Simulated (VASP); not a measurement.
# MgBiPbBrO2 (I4mm) in VASP: relaxation of cell and atoms with r2SCAN

Aim: the relaxation of cell and atoms of MgBiPbBrO2 with r2SCAN.

Program: VASP 6.6.1. These are calculated values, not measurements. Logs are shortened: lines on timing, memory, paths and dates and some standing lists are left out, and cuts for length are marked.

**1. The cell of the first run**

Symmetry: I4mm, No. 107, tetragonal system. Conventional cell: a = 4.094 Å, b = 4.094 Å, c = 16.215 Å, α = 90.00°, β = 90.00°, γ = 90.00°. Within 3.0 Å of Bi (site symmetry 4mm) lie 4 O at 2.28 Å. Within 4.3 Å of Pb (site symmetry 4mm) lie 4 Br at 3.05 Å and 1 Mg at 3.12 Å and 1 Bi at 3.41 Å and 4 Pb at 4.09 Å and 4 O at 4.23 Å. Br (site symmetry 4mm) has 4 Pb at 3.05 Å and 4 Bi at 3.79 Å and 4 O at 4.00 Å and 1 Mg at 4.02 Å and 4 Br at 4.09 Å within 4.1 Å. O (site symmetry 2mm) has 2 Mg at 2.13 Å and 2 Bi at 2.28 Å and 4 O at 2.89 Å within 2.9 Å. Mg (site symmetry 4mm) has 4 O at 2.13 Å within 2.8 Å.

**2. Relaxation of cell and atoms, r2SCAN**

File POSCAR:

```
MgBiPbBrO2
1.0
   -2.0468225627      2.0468225627      8.1074818516
    2.0468225627     -2.0468225627      8.1074818516
    2.0468225627      2.0468225627     -8.1074818516
Bi Pb Br O Mg
1 1 1 2 1
Direct
    0.3654060431      0.3654060431      1.0000000000
    0.5754765663      0.5754765663      1.0000000000
    1.0162406606      1.0162406606      1.0000000000
    0.8040802796      0.3040802796      0.5000000000
    0.3040802796      0.8040802796      0.5000000000
    0.7680485040      0.7680485040      0.0000000000
```

File INCAR.step1:

```
SYSTEM = MgBiPbBrO2
PREC     = Accurate       ! precision mode
ENCUT    = 600            ! plane-wave cutoff, eV
ISMEAR   = 0              ! smearing method
SIGMA    = 0.02           ! smearing width, eV
LREAL    = .FALSE.        ! projectors in reciprocal space
LASPH    = .TRUE.         ! aspherical terms in the spheres
NELM     = 60             ! most SCF steps
GGA      = PE             ! functional
ALGO     = Normal         ! electronic algorithm
EDIFF    = 1E-4           ! SCF threshold, eV
LWAVE    = .TRUE.         ! write WAVECAR
LCHARG   = .FALSE.        ! write CHGCAR
KPAR     = 4
```

File INCAR.step2:

```
SYSTEM = MgBiPbBrO2
PREC     = Accurate       ! precision mode
ENCUT    = 600            ! plane-wave cutoff, eV
EDIFF    = 1E-7           ! SCF threshold, eV
ISMEAR   = 0              ! smearing method
SIGMA    = 0.02           ! smearing width, eV
LREAL    = .FALSE.        ! projectors in reciprocal space
LASPH    = .TRUE.         ! aspherical terms in the spheres
NELM     = 60             ! most SCF steps
ALGO     = Normal         ! electronic algorithm
ISIF     = 3              ! what is computed and relaxed
LWAVE    = .FALSE.        ! write WAVECAR
LCHARG   = .FALSE.        ! write CHGCAR
METAGGA  = R2SCAN         ! meta-GGA
LMIXTAU  = .TRUE.       
IBRION   = 2              ! ionic algorithm
NSW      = 90             ! ionic steps
EDIFFG   = -0.025         ! ionic threshold
ISTART   = 1            
KPAR     = 4
```

File KPOINTS:

```
Automatic mesh
0
G
  10 10 10
  0 0 0
```

Potentials or basis: VASP PAW PBE potentials, release 64 (Bi_d, Pb_d, Br, O, Mg).

Started as:

```console
$ cat potpaw_PBE.64/Bi_d/POTCAR potpaw_PBE.64/Pb_d/POTCAR potpaw_PBE.64/Br/POTCAR potpaw_PBE.64/O/POTCAR potpaw_PBE.64/Mg/POTCAR > POTCAR
$ cp INCAR.step1 INCAR
$ mpirun -np 4 vasp_std > vasp.out
$ cp INCAR.step2 INCAR
$ mpirun -np 4 vasp_std > vasp.out
```

OUTCAR:

```text
SYSTEM = MgBiPbBrO2
   PREC = Accurate
   ENCUT = 600
   EDIFF = 1E-7
   ISMEAR = 0
   LREAL = .FALSE.
   LASPH = .TRUE.
   NELM = 60
   ISIF = 3
   METAGGA = R2SCAN
   IBRION = 2
   NSW = 90
   EDIFFG = -0.025
   ISTART = 1

 ion  position               nearest neighbor table
   1  0.365  0.365  0.000-   4 2.28   5 2.28   5 2.28   4 2.28   6 3.30   6 3.30   6 3.30   6 3.30
                             2 3.41
   2  0.575  0.575  0.000-   3 3.05   3 3.05   3 3.05   3 3.05   6 3.12   1 3.41
   3  0.016  0.016  0.000-   2 3.05   2 3.05   2 3.05   2 3.05
   4  0.804  0.304  0.500-   6 2.13   6 2.13   1 2.28   1 2.28
   5  0.304  0.804  0.500-   6 2.13   6 2.13   1 2.28   1 2.28
   6  0.768  0.768  0.000-   5 2.13   4 2.13   4 2.13   5 2.13   2 3.12   1 3.30   1 3.30   1 3.30
                             1 3.30

  LATTYP: Found a body centered tetragonal cell.
 ALAT       =     4.0936451254
 C/A-ratio  =     3.9610086381

  Lattice vectors:

 A1 = (  -2.0468225627,   2.0468225627,   8.1074818516)
 A2 = (   2.0468225627,  -2.0468225627,   8.1074818516)
 A3 = (   2.0468225627,   2.0468225627,  -8.1074818516)

Analysis of symmetry for initial positions (statically):
=====================================================================
 Subroutine PRICEL returns:
 Original cell was already a primitive cell.

 Routine SETGRP: Setting up the symmetry group for a
 body centered tetragonal supercell.

 Subroutine GETGRP returns: Found  8 space group operations
 (whereof  8 operations were pure point group operations)
 out of a pool of 16 trial point group operations.

The static configuration has the point symmetry C_4v.

Analysis of symmetry for dynamics (positions and initial velocities):
=====================================================================
 Subroutine PRICEL returns:
 Original cell was already a primitive cell.

 Routine SETGRP: Setting up the symmetry group for a
 body centered tetragonal supercell.

 Subroutine GETGRP returns: Found  8 space group operations
 (whereof  8 operations were pure point group operations)
 out of a pool of 16 trial point group operations.

The dynamic configuration has the point symmetry C_4v.

 Subroutine INISYM returns: Found  8 space group operations
 (whereof  8 operations are pure point group operations),
 and found     1 'primitive' translations

----------------------------------------------------------------------------------------

                                     Primitive cell

  volume of cell :     135.8646

  direct lattice vectors                    reciprocal lattice vectors
    -2.046822563  2.046822563  8.107481852     0.000000000  0.244281067  0.061671430
     2.046822563 -2.046822563  8.107481852     0.244281067  0.000000000  0.061671430
     2.046822563  2.046822563 -8.107481852     0.244281067  0.244281067  0.000000000

  length of vectors
     8.608729708  8.608729708  8.608729708     0.251945639  0.251945639  0.345465598

  position of ions in fractional coordinates (direct lattice)
     0.365406043  0.365406043  0.000000000
     0.575476566  0.575476566  0.000000000
     0.016240661  0.016240661  0.000000000
     0.804080280  0.304080280  0.500000000
     0.304080280  0.804080280  0.500000000
     0.768048504  0.768048504  0.000000000

  ion indices of the primitive-cell ions
   primitive index   ion index
                 1           1
                 2           2
                 3           3
                 4           4
                 5           5
                 6           6

----------------------------------------------------------------------------------------

 KPOINTS: Automatic mesh

Automatic generation of k-mesh.
 Grid dimensions read from file:
 generate k-points for:   10   10   10

 Generating k-lattice:

  Cartesian coordinates                     Fractional coordinates (reciprocal lattice)
     0.000000000  0.024428107  0.006167143     0.100000000  0.000000000  0.000000000
     0.024428107  0.000000000  0.006167143     0.000000000  0.100000000  0.000000000
     0.024428107  0.024428107  0.000000000     0.000000000  0.000000000  0.100000000

  Length of vectors
     0.025194564  0.025194564  0.034546560

  Shift w.r.t. Gamma in fractional coordinates (k-lattice)
     0.000000000  0.000000000  0.000000000

 Subroutine IBZKPT returns following result:
 ===========================================

 Found    102 irreducible k-points:

 Following reciprocal coordinates:
            Coordinates               Weight
  0.000000  0.000000  0.000000      1.000000
  0.100000 -0.000000  0.000000      8.000000
  0.200000 -0.000000  0.000000      8.000000
  0.300000  0.000000  0.000000      8.000000
  0.400000 -0.000000  0.000000      8.000000
  0.500000  0.000000  0.000000      4.000000
[... 16 lines left out ...]
  0.300000  0.300000  0.000000      8.000000
  0.400000  0.300000  0.000000     16.000000
 [... further k-points ...]
   k-points           NKPTS =    102   k-points in BZ     NKDIM =    102   number of bands    NBANDS=     30
   number of dos      NEDOS =    301   number of ions     NIONS =      6
   total plane-waves  NPLWV = 343000
   dimension x,y,z NGX =    70 NGY =   70 NGZ =   70
   dimension x,y,z NGXF=   140 NGYF=  140 NGZF=  140
   ions per type =               1   1   1   2   1
   NGX,Y,Z   is equivalent  to a cutoff of  13.52, 13.52, 13.52 a.u.
   NGXF,Y,Z  is equivalent  to a cutoff of  27.04, 27.04, 27.04 a.u.
 SYSTEM =  MgBiPbBrO2
   PREC   = accura    normal or accurate (medium, high low for compatibility)
   ISTART =      1    job   : 0-new  1-cont  2-samecut
   ICHARG =      0    charge: 1-file 2-atom 10-const
   ISPIN  =      1    spin polarized calculation?
   LNONCOLLINEAR =      F non collinear calculations
   LSORBIT =      F    spin-orbit coupling
   LASPH  =      T    aspherical Exc in radial PAW
   ENCUT  =  600.0 eV  44.10 Ry    6.64 a.u.  17.19 17.19 17.19*2*pi/ulx,y,z
   NELM   =     60;   NELMIN=  2; NELMDL=  0     # of ELM steps
   EDIFF  = 0.1E-06   stopping-criterion for ELM
   LREAL  =      F    real-space projection
   EDIFFG = -.3E-01   stopping-criterion for IOM
   NSW    =     90    number of steps for IOM
   IBRION =      2    ionic relax: 0-MD 1-quasi-New 2-CG
   NFREE  =      1    steps in history (QN), initial steepest desc. (CG)
   ISIF   =      3    stress and relaxation
   ISYM   =      2    0-nonsym 1-usesym 2-fastsym
   POTIM  = 0.5000    time-step for ionic-motion
   TEBEG  =    0.0;   TEEND  =   0.0 temperature during run
   PSTRESS=    0.0 pullay stress
   NELECT =      50.0000    total number of electrons
   NUPDOWN=      -1.0000    fix difference up-down
   EMIN   =  10.00;   EMAX   =-10.00  energy-range for DOS
   EFERMI =   0.00;   METHOD = LEGACY
   ISMEAR =     0;   SIGMA  =   0.02  broadening in eV -4-tet -1-fermi 0-gaus
   EFERMI_NEDOS =   21; number of points for ismear=-14 and -15
   IALGO  =     38    algorithm
   IMIX   =      4    mixing-type and parameters
     AMIX     =   0.40;   BMIX     =  1.00
     AMIX_MAG =   1.60;   BMIX_MAG =  1.00
  volume/ion in A,a.u.               =      22.64       152.81
  Fermi-wavevector in a.u.,A,eV,Ry     =   1.173175  2.216979 18.726229  1.376339
  Thomas-Fermi vector in A             =   2.309592
   LORBIT       =      0    0 simple, 1 ext, 2 COOP (PROOUT), +10 PAW based schemes
   METAGGA = R2SCAN    functional components
   LHFCALC =     F    Hartree Fock is set to
   AEXX    =    0.0000 exact exchange contribution
   IVDW    =     0    specifies the selected vdW correction
   LEPSILON=     F    determine dielectric tensor
   LRPA    =     F    only Hartree local field effects (RPA)
 conjugate gradient relaxation of ions
 non-spin polarized calculation
 Gauss-broadening in eV      SIGMA  =   0.02
  energy-cutoff  :      600.00
  volume of cell :      135.86
 maximum number of plane-waves:      4558
 NGX is ok and might be reduce to    70
   NGX = 35   NGY = 35   NGZ = 35

--------------------------------------- Ionic step        1  -------------------------------------------

 number of electron      50.0000001 magnetization

 Free energy of the ion-electron system (eV)
  ---------------------------------------------------
  ext. energy  EPLUGINS =         0.00000000
  ---------------------------------------------------
  free energy    TOTEN  =      -151.42376801 eV

  energy without entropy =     -151.42376732  energy(sigma->0) =     -151.42376766

------------------------ aborting loop because EDIFF is reached ----------------------------------------

  FORCE on cell =-STRESS in cart. coord.  units (eV):
  Direction    XX          YY          ZZ          XY          YZ          ZX
  --------------------------------------------------------------------------------------
  -------------------------------------------------------------------------------------
  Total        0.1934971      0.1934971      0.0438669      0.0000000      0.0000000      0.0000000
  in kB        2.2818058      2.2818058      0.5172986      0.0000000      0.0000000      0.0000000
  external PRESSURE =       1.6936368 kB  Pullay stress =       0.0000000 kB
[... 65 lines left out ...]
  energy  without entropy=     -151.4240969949  energy(sigma->0) =     -151.42409733

--------------------------------------- Ionic step        3  -------------------------------------------

 number of electron      50.0000002 magnetization

 Free energy of the ion-electron system (eV)
  ---------------------------------------------------
  ext. energy  EPLUGINS =         0.00000000
  ---------------------------------------------------
  free energy    TOTEN  =      -151.42419543 eV

  energy without entropy =     -151.42419476  energy(sigma->0) =     -151.42419510

 E-fermi :   5.0764     XC(G=0):  -9.6436

 val. band max:        5.0261516775   @ k =  -0.3000   0.4000   0.2000
 cond. band min:       5.1272767983   @ k =   0.5000   0.1000   0.0000
 fundamental gap:      0.1011251208
 Fermi energy:         5.0763656188

 k-point     1 :       0.0000    0.0000    0.0000
  band No.  band energies     occupation
      1     -19.8783      2.00000
      2     -19.6498      2.00000
      3     -19.6444      2.00000
      4     -19.6444      2.00000
      5     -19.6288      2.00000
      6     -15.9856      2.00000
[... 781 lines left out ...]
     29       7.6532      0.00000
     30       8.4180      0.00000

 [... further k-points ...]

------------------------ aborting loop because EDIFF is reached ----------------------------------------

  FORCE on cell =-STRESS in cart. coord.  units (eV):
  Direction    XX          YY          ZZ          XY          YZ          ZX
  --------------------------------------------------------------------------------------
  -------------------------------------------------------------------------------------
  Total       -0.0394786     -0.0394786     -0.0670426      0.0000000      0.0000000     -0.0000000
  in kB       -0.4644632     -0.4644632     -0.7887529      0.0000000      0.0000000     -0.0000000
  external PRESSURE =      -0.5725598 kB  Pullay stress =       0.0000000 kB
[... 21 lines left out ...]
  FREE ENERGIE OF THE ION-ELECTRON SYSTEM (eV)
  ---------------------------------------------------
  free  energy   TOTEN  =      -151.4241954344 eV

  energy  without entropy=     -151.4241947647  energy(sigma->0) =     -151.42419510

 reached required accuracy - stopping structural energy minimisation
```

Wall time 53 min (4 MPI ranks of Intel Xeon 6975P-C (Granite Rapids), shared host); peak memory 1.3 GiB.

Results:

```yaml
Free_energy: -151.4242 eV
Relaxed_volume: 22.70 Å³/atom
Relaxed_cell: a = 8.612 Å, b = 8.612 Å, c = 8.612 Å, α = 152.47°, β = 152.47°, γ = 39.33°
Space_group_after_relaxing_to_0.1_Å: I4mm (No. 107)
Energy_gained_by_relaxing: 0.1 meV/atom
Ionic_steps: 3
Pressure_after_relaxing: -0.1 GPa
Largest_force_after_relaxing: 0.023 eV/Å
Band_gap_on_the_k_mesh: 0.10 eV (least direct gap 0.12 eV)
```

Forces on the atoms (eV/Å):
```
Bi   0.000  0.000 -0.002
Pb   0.000  0.000  0.019
Br   0.000  0.000  0.005
O    0.000  0.000 -0.023
O    0.000  0.000 -0.023
Mg   0.000  0.000  0.023
```

The path:
| step | energy change (eV) | largest force (eV/Å) | pressure (GPa) | volume (Å³) |
| --- | --- | --- | --- | --- |
| 1 | 0.0000 | 0.0776 | 0.17 | 135.86 |
| 2 | -0.0003 | 0.0400 | -0.17 | 136.34 |
| 3 | -0.0004 | 0.0230 | -0.06 | 136.18 |

Final structure:
```cif
data_structure
_symmetry_space_group_name_H-M 'P 1'
_symmetry_Int_Tables_number 1
_cell_length_a 8.6116
_cell_length_b 8.6116
_cell_length_c 8.6116
_cell_angle_alpha 152.471
_cell_angle_beta 152.471
_cell_angle_gamma 39.326
_cell_volume 136.18
loop_
_atom_site_label
_atom_site_type_symbol
_atom_site_fract_x
_atom_site_fract_y
_atom_site_fract_z
_atom_site_occupancy
Bi1 Bi 0.36556 0.36556 0.00000 1
Pb1 Pb 0.57554 0.57554 0.00000 1
Br1 Br 0.01623 0.01623 0.00000 1
O1 O 0.80397 0.30397 0.50000 1
O2 O 0.30397 0.80397 0.50000 1
Mg1 Mg 0.76806 0.76806 0.00000 1
```

Caveat: the PAW data sets were made with another functional, which shifts forces and pressure a little; spin-orbit coupling is left out, which moves the levels of the heavy elements. A k mesh can miss the band edges.
